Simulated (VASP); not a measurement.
## SnSe: energy above the fitted minimum against volume, fitted and tested on a withheld row

The database entry behind the starting cell differs from later determinations by our own check (an axis about 0.9 % long against later determinations), so it need not match the best structure at ambient conditions.

System: SnSe, 4 Sn and 4 Se in the cell, space group Pnma. From the study “SnSe: structure and properties in VASP”.

Method: Birch-Murnaghan fit, r2SCAN; plane waves and PAW (VASP 6.6.1). Experiment finds a gap of 0.83 eV (pmc:9284162); the computed 1.02 eV is not graded against it, since it lacks spin-orbit coupling or the sample's magnetic order. Spin-orbit coupling is left out, and with elements this heavy it would split and shift bands near the edges, and it can change the kind of a small gap. The bonds form layers, and without a dispersion term the spacing between them, and what depends on it, is unreliable. No search among competing phases was made, and a listed structure need not be the one stable at ambient conditions.

Computed values, one withheld:

```tsv
volume (Å³/atom)	energy above the fitted minimum (eV/atom)
26.58	0.01866
27.145	0.00815
27.711	?
28.276	0.00000
28.842	0.00152
29.407	0.00623
29.973	0.01385
```

Fit the rows given and predict the energy above the fitted minimum at volume = 27.711 Å³/atom.

**Law.** Energy against volume follows the Birch–Murnaghan form, which is a polynomial in the Eulerian strain: third order, a cubic in t = (V/28.276)^(−2/3) − 1. In symbols, E = c0 + c1 t + c2 t² + c3 t³, with energy above the fitted minimum in eV/atom.

**Fit.** Least squares on 6 rows gives c0 = 4.1512e-6, c1 = 0.0164616, c2 = 10.0459 and c3 = 2.13614.

```tsv
volume (Å³/atom)	t	computed	fit	computed − fit
26.58	0.042098	0.01866	0.018660	0.000000
27.145	0.027587	0.00815	0.008149	0.000001
28.276	0	0.00000	0.000004	-0.000004
28.842	-0.013126	0.00152	0.001514	0.000006
29.407	-0.025807	0.00623	0.006233	-0.000003
29.973	-0.038111	0.01385	0.013849	0.000001
```

The slope vanishes at t = -8.20e-4, so the minimum lies at V = 28.276 × (1 + t)^(−3/2) = 28.31 Å³/atom. There B = V d²E/dV² = (4/9)(1 + t)² (d²E/dt²) / V = 50.4 GPa.

**Prediction.** At volume = 27.711 Å³/atom, t = 0.013547, so the law predicts 0.002076 eV/atom. The computed value is 0.00209 eV/atom, 0.000014 above the prediction. The row lies between fitted rows, so this is an interpolation. The miss is 4.2 times the rms residual of the fit, 0.000003.

Measured cost of this study's runs, whether or not they are used above (VASP, r2SCAN, SnSe, 8 atoms, cutoff 400 eV), all on 4 MPI ranks of Intel Xeon Platinum 8488C (Sapphire Rapids), shared host:

| run | k-mesh | runs | wall time |
| --- | --- | --- | --- |
| cell relaxation | 2×5×5 | 1 | 50 min |
| cell relaxation | 2×6×5 | 1 | 8.2 min |
| SCF | 2×6×5 | 8 | 2.5 to 3.4 min each |
| SCF and bands | 2×6×5 | 1 | 15 min |
| SCF and DOS | 3×8×7 | 1 | 5.6 min |
| finite displacements | 2×6×5 | 1 | 36 min |

[Lines on the potential files, build, host, timing and source positions are cut from VASP's logs without a mark.]

[Logs are printed without paths, hosts, clocks, repeated set-up lines and the standing remarks that a program may print on its own settings, such as how far it seeks lower states.]

[Hosts, paths, dates, database ids (printed as entryN), source tags and the programs' standing remarks are cut or masked in the printed files.]

[A measured line is paired with the nearest computed mode of its activity, which favours agreement.]

[In band tables of VASP the shares of atoms and orbitals are scaled to a sum of 1 inside the atoms' spheres.]
